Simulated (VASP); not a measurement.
# Zr5Ge3 (P6_3/mcm) in VASP: single point with PBEsol

Aim: the single point of Zr5Ge3 with PBEsol.

All numbers are computed with VASP 6.6.1; they aren't measurements. Logs are shortened: lines on timing, memory, paths and dates and some standing lists are left out, and cuts for length are marked.

**1. The cell of the first run**

It takes space group P6_3/mcm (No. 193, hexagonal). Conventional cell: a = 8.077 Å, b = 8.077 Å, c = 5.620 Å, α = 90.00°, β = 90.00°, γ = 120.00°. Zr (site symmetry m2m) has 5 Ge at 2.76 to 3.01 Å and 10 Zr at 3.37 to 3.56 Å within 3.6 Å. Within 3.7 Å of Zr (site symmetry 32) lie 8 Zr at 2.81 to 3.37 Å and 6 Ge at 2.87 Å. Ge (site symmetry m2m) has 9 Zr at 2.76 to 3.01 Å and 2 Ge at 3.34 Å within 3.6 Å.

**2. Single point, PBEsol**

The input, INCAR:

```
SYSTEM = Zr5Ge3
PREC = Accurate
ENCUT = 500
EDIFF = 1E-6
ISMEAR = 0
SIGMA = 0.1
LREAL = .False.
LASPH = .True.
NELM = 120
ALGO = Normal
ISIF = 2
LWAVE = .False.
LCHARG = .False.
GGA = PS
NBANDS = 116
GGA_COMPAT = .False.
```

The input, KPOINTS:

```
regular mesh
0
Gamma
  3 3 4
  0 0 0
```

The input, POSCAR:

```
Zr5Ge3
1.0
    8.0772282356      0.0000000000      0.0000000000
   -4.0386141178      6.9950848442      0.0000000000
    0.0000000000      0.0000000000      5.6199341900
Zr Ge
10 6
Direct
    0.0000000000      0.7458894400      0.7500000000
    0.0000000000      0.2541105600      0.2500000000
    0.7458894400      0.7458894400      0.2500000000
    0.7458894400      0.0000000000      0.7500000000
    0.2541105600      0.2541105600      0.7500000000
    0.2541105600      0.0000000000      0.2500000000
    0.3333333300      0.6666666700      0.5000000000
    0.6666666700      0.3333333300      0.0000000000
    0.6666666700      0.3333333300      0.5000000000
    0.3333333300      0.6666666700      0.0000000000
    0.3880535100      0.0000000000      0.7500000000
    0.3880535100      0.3880535100      0.2500000000
    0.0000000000      0.6119464900      0.2500000000
    0.0000000000      0.3880535100      0.7500000000
    0.6119464900      0.6119464900      0.7500000000
    0.6119464900      0.0000000000      0.2500000000
```

Potentials or basis: VASP PAW PBE potentials, release 64 (Zr_sv, Ge_d).

Command:

```bash
$ cat potpaw_PBE.64/Zr_sv/POTCAR potpaw_PBE.64/Ge_d/POTCAR > POTCAR
$ mpirun -np 1 vasp_std > vasp.out
```

OUTCAR:

```text
SYSTEM = Zr5Ge3
   PREC = Accurate
   ENCUT = 500
   EDIFF = 1E-6
   ISMEAR = 0
   LREAL = .False.
   LASPH = .True.
   NELM = 120
   ISIF = 2
   GGA = PS

 ion  position               nearest neighbor table
   1  0.000  0.746  0.750-  15 2.76  11 2.76  14 2.89  13 3.01  13 3.01  10 3.37   7 3.37   8 3.37
                             9 3.37   3 3.48   3 3.48   6 3.48   6 3.48   4 3.56   5 3.56
   2  0.000  0.254  0.250-  12 2.76  16 2.76  13 2.89  14 3.01  14 3.01   9 3.37   8 3.37  10 3.37
                             7 3.37   5 3.48   5 3.48   4 3.48   4 3.48   6 3.56   3 3.56
   3  0.746  0.746  0.250-  13 2.76  16 2.76  12 2.89  15 3.01  15 3.01  10 3.37   7 3.37   8 3.37
                             9 3.37   1 3.48   1 3.48   4 3.48   4 3.48   6 3.56   2 3.56
   4  0.746  0.000  0.750-  14 2.76  15 2.76  11 2.89  16 3.01  16 3.01   9 3.37   8 3.37  10 3.37
                             7 3.37   3 3.48   2 3.48   3 3.48   2 3.48   1 3.56   5 3.56
   5  0.254  0.254  0.750-  14 2.76  11 2.76  15 2.89  12 3.01  12 3.01   9 3.37   8 3.37  10 3.37
                             7 3.37   2 3.48   2 3.48   6 3.48   6 3.48   4 3.56   1 3.56
   6  0.254  0.000  0.250-  12 2.76  13 2.76  16 2.89  11 3.01  11 3.01  10 3.37   7 3.37   8 3.37
                             9 3.37   5 3.48   1 3.48   5 3.48   1 3.48   2 3.56   3 3.56
   7  0.333  0.667  0.500-  10 2.81  10 2.81  13 2.87  11 2.87  14 2.87  16 2.87  15 2.87  12 2.87
                             1 3.37   6 3.37   4 3.37   2 3.37   3 3.37   5 3.37
   8  0.667  0.333  0.000-   9 2.81   9 2.81  14 2.87  16 2.87  13 2.87  11 2.87  12 2.87  15 2.87
                             2 3.37   4 3.37   6 3.37   1 3.37   5 3.37   3 3.37
   9  0.667  0.333  0.500-   8 2.81   8 2.81  14 2.87  16 2.87  13 2.87  11 2.87  12 2.87  15 2.87
                             2 3.37   4 3.37   6 3.37   1 3.37   5 3.37   3 3.37
  10  0.333  0.667  0.000-   7 2.81   7 2.81  13 2.87  11 2.87  14 2.87  16 2.87  15 2.87  12 2.87
                             1 3.37   6 3.37   4 3.37   2 3.37   3 3.37   5 3.37
  11  0.388  0.000  0.750-   1 2.76   5 2.76   7 2.87  10 2.87   9 2.87   8 2.87   4 2.89   6 3.01
                             6 3.01
  12  0.388  0.388  0.250-   2 2.76   6 2.76   8 2.87   9 2.87   7 2.87  10 2.87   3 2.89   5 3.01
                             5 3.01
  13  0.000  0.612  0.250-   3 2.76   6 2.76   7 2.87  10 2.87   9 2.87   8 2.87   2 2.89   1 3.01
                             1 3.01
  14  0.000  0.388  0.750-   5 2.76   4 2.76   8 2.87   9 2.87   7 2.87  10 2.87   1 2.89   2 3.01
                             2 3.01
  15  0.612  0.612  0.750-   1 2.76   4 2.76   7 2.87  10 2.87   9 2.87   8 2.87   5 2.89   3 3.01
                             3 3.01
  16  0.612  0.000  0.250-   2 2.76   3 2.76   8 2.87   9 2.87   7 2.87  10 2.87   6 2.89   4 3.01
                             4 3.01

  LATTYP: Found a hexagonal cell.
 ALAT       =     8.0772282356
 C/A-ratio  =     0.6957750884

  Lattice vectors:

 A1 = (   8.0772282356,   0.0000000000,   0.0000000000)
 A2 = (  -4.0386141178,   6.9950848442,   0.0000000000)
 A3 = (   0.0000000000,   0.0000000000,   5.6199341900)

Analysis of symmetry for initial positions (statically):
=====================================================================
 Subroutine PRICEL returns:
 Original cell was already a primitive cell.

 Routine SETGRP: Setting up the symmetry group for a
 hexagonal supercell.

 Subroutine GETGRP returns: Found 24 space group operations
 (whereof 12 operations were pure point group operations)
 out of a pool of 24 trial point group operations.

The static configuration has the point symmetry D_3d.
 The point group associated with its full space group is D_6h.

Analysis of symmetry for dynamics (positions and initial velocities):
=====================================================================
 Subroutine PRICEL returns:
 Original cell was already a primitive cell.

 Routine SETGRP: Setting up the symmetry group for a
 hexagonal supercell.

 Subroutine GETGRP returns: Found 24 space group operations
 (whereof 12 operations were pure point group operations)
 out of a pool of 24 trial point group operations.

The dynamic configuration has the point symmetry D_3d.
 The point group associated with its full space group is D_6h.

 Subroutine INISYM returns: Found 24 space group operations
 (whereof 12 operations are pure point group operations),
 and found     1 'primitive' translations

----------------------------------------------------------------------------------------

                                     Primitive cell

  volume of cell :     317.5313

  direct lattice vectors                    reciprocal lattice vectors
     8.077228236  0.000000000  0.000000000     0.123804846  0.071478761  0.000000000
[... 57 lines left out ...]

  Length of vectors
     0.047652508  0.047652508  0.044484507

  Shift w.r.t. Gamma in fractional coordinates (k-lattice)
     0.000000000  0.000000000  0.000000000

 Subroutine IBZKPT returns following result:
 ===========================================

 Found      9 irreducible k-points:

 Following reciprocal coordinates:
            Coordinates               Weight
  0.000000  0.000000  0.000000      1.000000
  0.333333  0.000000  0.000000      6.000000
  0.333333  0.333333  0.000000      2.000000
  0.000000  0.000000  0.250000      2.000000
  0.333333  0.000000  0.250000     12.000000
  0.333333  0.333333  0.250000      4.000000
  0.000000  0.000000  0.500000      1.000000
  0.333333  0.000000  0.500000      6.000000
  0.333333  0.333333  0.500000      2.000000
   k-points           NKPTS =      9   k-points in BZ     NKDIM =      9   number of bands    NBANDS=    116
   number of dos      NEDOS =    301   number of ions     NIONS =     16
   total plane-waves  NPLWV = 151200
   dimension x,y,z NGX =    60 NGY =   60 NGZ =   42
   dimension x,y,z NGXF=   120 NGYF=  120 NGZF=   84
   ions per type =              10   6
   NGX,Y,Z   is equivalent  to a cutoff of  12.35, 12.35, 12.42 a.u.
   NGXF,Y,Z  is equivalent  to a cutoff of  24.70, 24.70, 24.85 a.u.
 SYSTEM =  Zr5Ge3
   PREC   = accura    normal or accurate (medium, high low for compatibility)
   ISTART =      0    job   : 0-new  1-cont  2-samecut
   ICHARG =      2    charge: 1-file 2-atom 10-const
   ISPIN  =      1    spin polarized calculation?
   LNONCOLLINEAR =      F non collinear calculations
   LSORBIT =      F    spin-orbit coupling
   LASPH  =      T    aspherical Exc in radial PAW
   ENCUT  =  500.0 eV  36.75 Ry    6.06 a.u.  14.73 14.73 10.25*2*pi/ulx,y,z
   NELM   =    120;   NELMIN=  2; NELMDL= -5     # of ELM steps
   EDIFF  = 0.1E-05   stopping-criterion for ELM
   LREAL  =      F    real-space projection
   EDIFFG = 0.1E-04   stopping-criterion for IOM
   NSW    =      0    number of steps for IOM
   IBRION =     -1    ionic relax: 0-MD 1-quasi-New 2-CG
   NFREE  =      0    steps in history (QN), initial steepest desc. (CG)
   ISIF   =      2    stress and relaxation
   ISYM   =      2    0-nonsym 1-usesym 2-fastsym
   POTIM  = 0.5000    time-step for ionic-motion
   TEBEG  =    0.0;   TEEND  =   0.0 temperature during run
   PSTRESS=    0.0 pullay stress
   NELECT =     204.0000    total number of electrons
   NUPDOWN=      -1.0000    fix difference up-down
   EMIN   =  10.00;   EMAX   =-10.00  energy-range for DOS
   EFERMI =   0.00;   METHOD = LEGACY
   ISMEAR =     0;   SIGMA  =   0.10  broadening in eV -4-tet -1-fermi 0-gaus
   EFERMI_NEDOS =   21; number of points for ismear=-14 and -15
   IALGO  =     38    algorithm
   IMIX   =      4    mixing-type and parameters
     AMIX     =   0.40;   BMIX     =  1.00
     AMIX_MAG =   1.60;   BMIX_MAG =  1.00
  volume/ion in A,a.u.               =      19.85       133.93
  Fermi-wavevector in a.u.,A,eV,Ry     =   1.412611  2.669448 27.150029  1.995471
  Thomas-Fermi vector in A             =   2.534342
   LORBIT       =      0    0 simple, 1 ext, 2 COOP (PROOUT), +10 PAW based schemes
   GGA     = PS    functional components
   LHFCALC =     F    Hartree Fock is set to
   AEXX    =    0.0000 exact exchange contribution
   IVDW    =     0    specifies the selected vdW correction
   LEPSILON=     F    determine dielectric tensor
   LRPA    =     F    only Hartree local field effects (RPA)
 non-spin polarized calculation
 Gauss-broadening in eV      SIGMA  =   0.10
  energy-cutoff  :      500.00
  volume of cell :      317.53
 maximum number of plane-waves:      8103
 NGX is ok and might be reduce to    60
   NGX = 29   NGY = 29   NGZ = 21

 number of electron     203.9999951 magnetization

 Free energy of the ion-electron system (eV)
  ---------------------------------------------------
  ext. energy  EPLUGINS =         0.00000000
  ---------------------------------------------------
  free energy    TOTEN  =      -134.31631557 eV

  energy without entropy =     -134.26006720  energy(sigma->0) =     -134.28819138

 E-fermi :   8.8479     XC(G=0): -11.6584

 val. band max:        8.8393166097   @ k =   0.0000   0.0000   0.2500
 cond. band min:       8.8770925065   @ k =   0.3333   0.3333   0.0000
 fundamental gap:      0.0377758968
 Fermi energy:         8.8479128145

 k-point     1 :       0.0000    0.0000    0.0000
  band No.  band energies     occupation
      1     -40.0054      2.00000
      2     -39.9853      2.00000
      3     -39.9853      2.00000
      4     -39.9694      2.00000
      5     -39.9684      2.00000
      6     -39.9684      2.00000
[... 1042 lines left out ...]
    113      10.6127      0.00000
    114      10.6128      0.00000
 [bands above 114 left out]

------------------------ aborting loop because EDIFF is reached ----------------------------------------

  FORCE on cell =-STRESS in cart. coord.  units (eV):
  Direction    XX          YY          ZZ          XY          YZ          ZX
  --------------------------------------------------------------------------------------
  -------------------------------------------------------------------------------------
  Total       -6.0106189     -6.0106189     -7.2048827     -0.0000000      0.0000000      0.0000000
  in kB      -30.3279606    -30.3279606    -36.3538929     -0.0000000      0.0000000      0.0000000
  external PRESSURE =     -32.3366047 kB  Pullay stress =       0.0000000 kB

 VOLUME and BASIS-vectors are now :
 -----------------------------------------------------------------------------
  energy-cutoff  :      500.00
  volume of cell :      317.53
      direct lattice vectors                 reciprocal lattice vectors
     8.077228236  0.000000000  0.000000000     0.123804846  0.071478761  0.000000000
    -4.038614118  6.995084844  0.000000000     0.000000000  0.142957523  0.000000000
     0.000000000  0.000000000  5.619934190     0.000000000  0.000000000  0.177938027

 POSITION                                       TOTAL-FORCE (eV/Angst)
 -----------------------------------------------------------------------------------
     -3.01236      5.21756      4.21495        -0.026583      0.046044      0.000000
     -1.02625      1.77752      1.40498         0.026583     -0.046044      0.000000
      3.01236      5.21756      1.40498         0.026583      0.046044      0.000000
      6.02472      0.00000      4.21495         0.053167      0.000000     -0.000000
      1.02625      1.77752      4.21495        -0.026583     -0.046044     -0.000000
      2.05251      0.00000      1.40498        -0.053167      0.000000     -0.000000
[... 8 lines left out ...]
      2.47142      4.28062      4.21495         0.011244      0.019476     -0.000000
      4.94283      0.00000      1.40498         0.022489      0.000000     -0.000000
 -----------------------------------------------------------------------------------
    total drift:                               -0.000000     -0.000000     -0.000000

  FREE ENERGIE OF THE ION-ELECTRON SYSTEM (eV)
  ---------------------------------------------------
  free  energy   TOTEN  =      -134.3163155665 eV

  energy  without entropy=     -134.2600672031  energy(sigma->0) =     -134.28819138
```

It took 20 min on 1 thread of AMD EPYC 7R13, shared host; peak memory 0.46 GiB.

What came out:

```
Free energy            : -134.3163 eV
Pressure               : -3.2 GPa
Largest force          : 0.053 eV/Å
Band gap on the k mesh : zero (band 102 reaches 9.38 eV, above the bottom of band 103 at 8.82 eV)
```

Forces in eV/Å, atoms in the order of the input:
```
Zr  -0.027  0.046  0.000
Zr   0.027 -0.046  0.000
Zr   0.027  0.046  0.000
Zr   0.053  0.000  0.000
Zr  -0.027 -0.046  0.000
Zr  -0.053  0.000  0.000
Zr   0.000  0.000  0.000
Zr   0.000  0.000  0.000
Zr   0.000  0.000  0.000
Zr   0.000  0.000  0.000
Ge  -0.022  0.000  0.000
Ge  -0.011 -0.019  0.000
Ge  -0.011  0.019  0.000
Ge   0.011 -0.019  0.000
Ge   0.011  0.019  0.000
Ge   0.022  0.000  0.000
```

Caveat: the PAW data sets were made with another functional, which shifts forces and pressure a little.
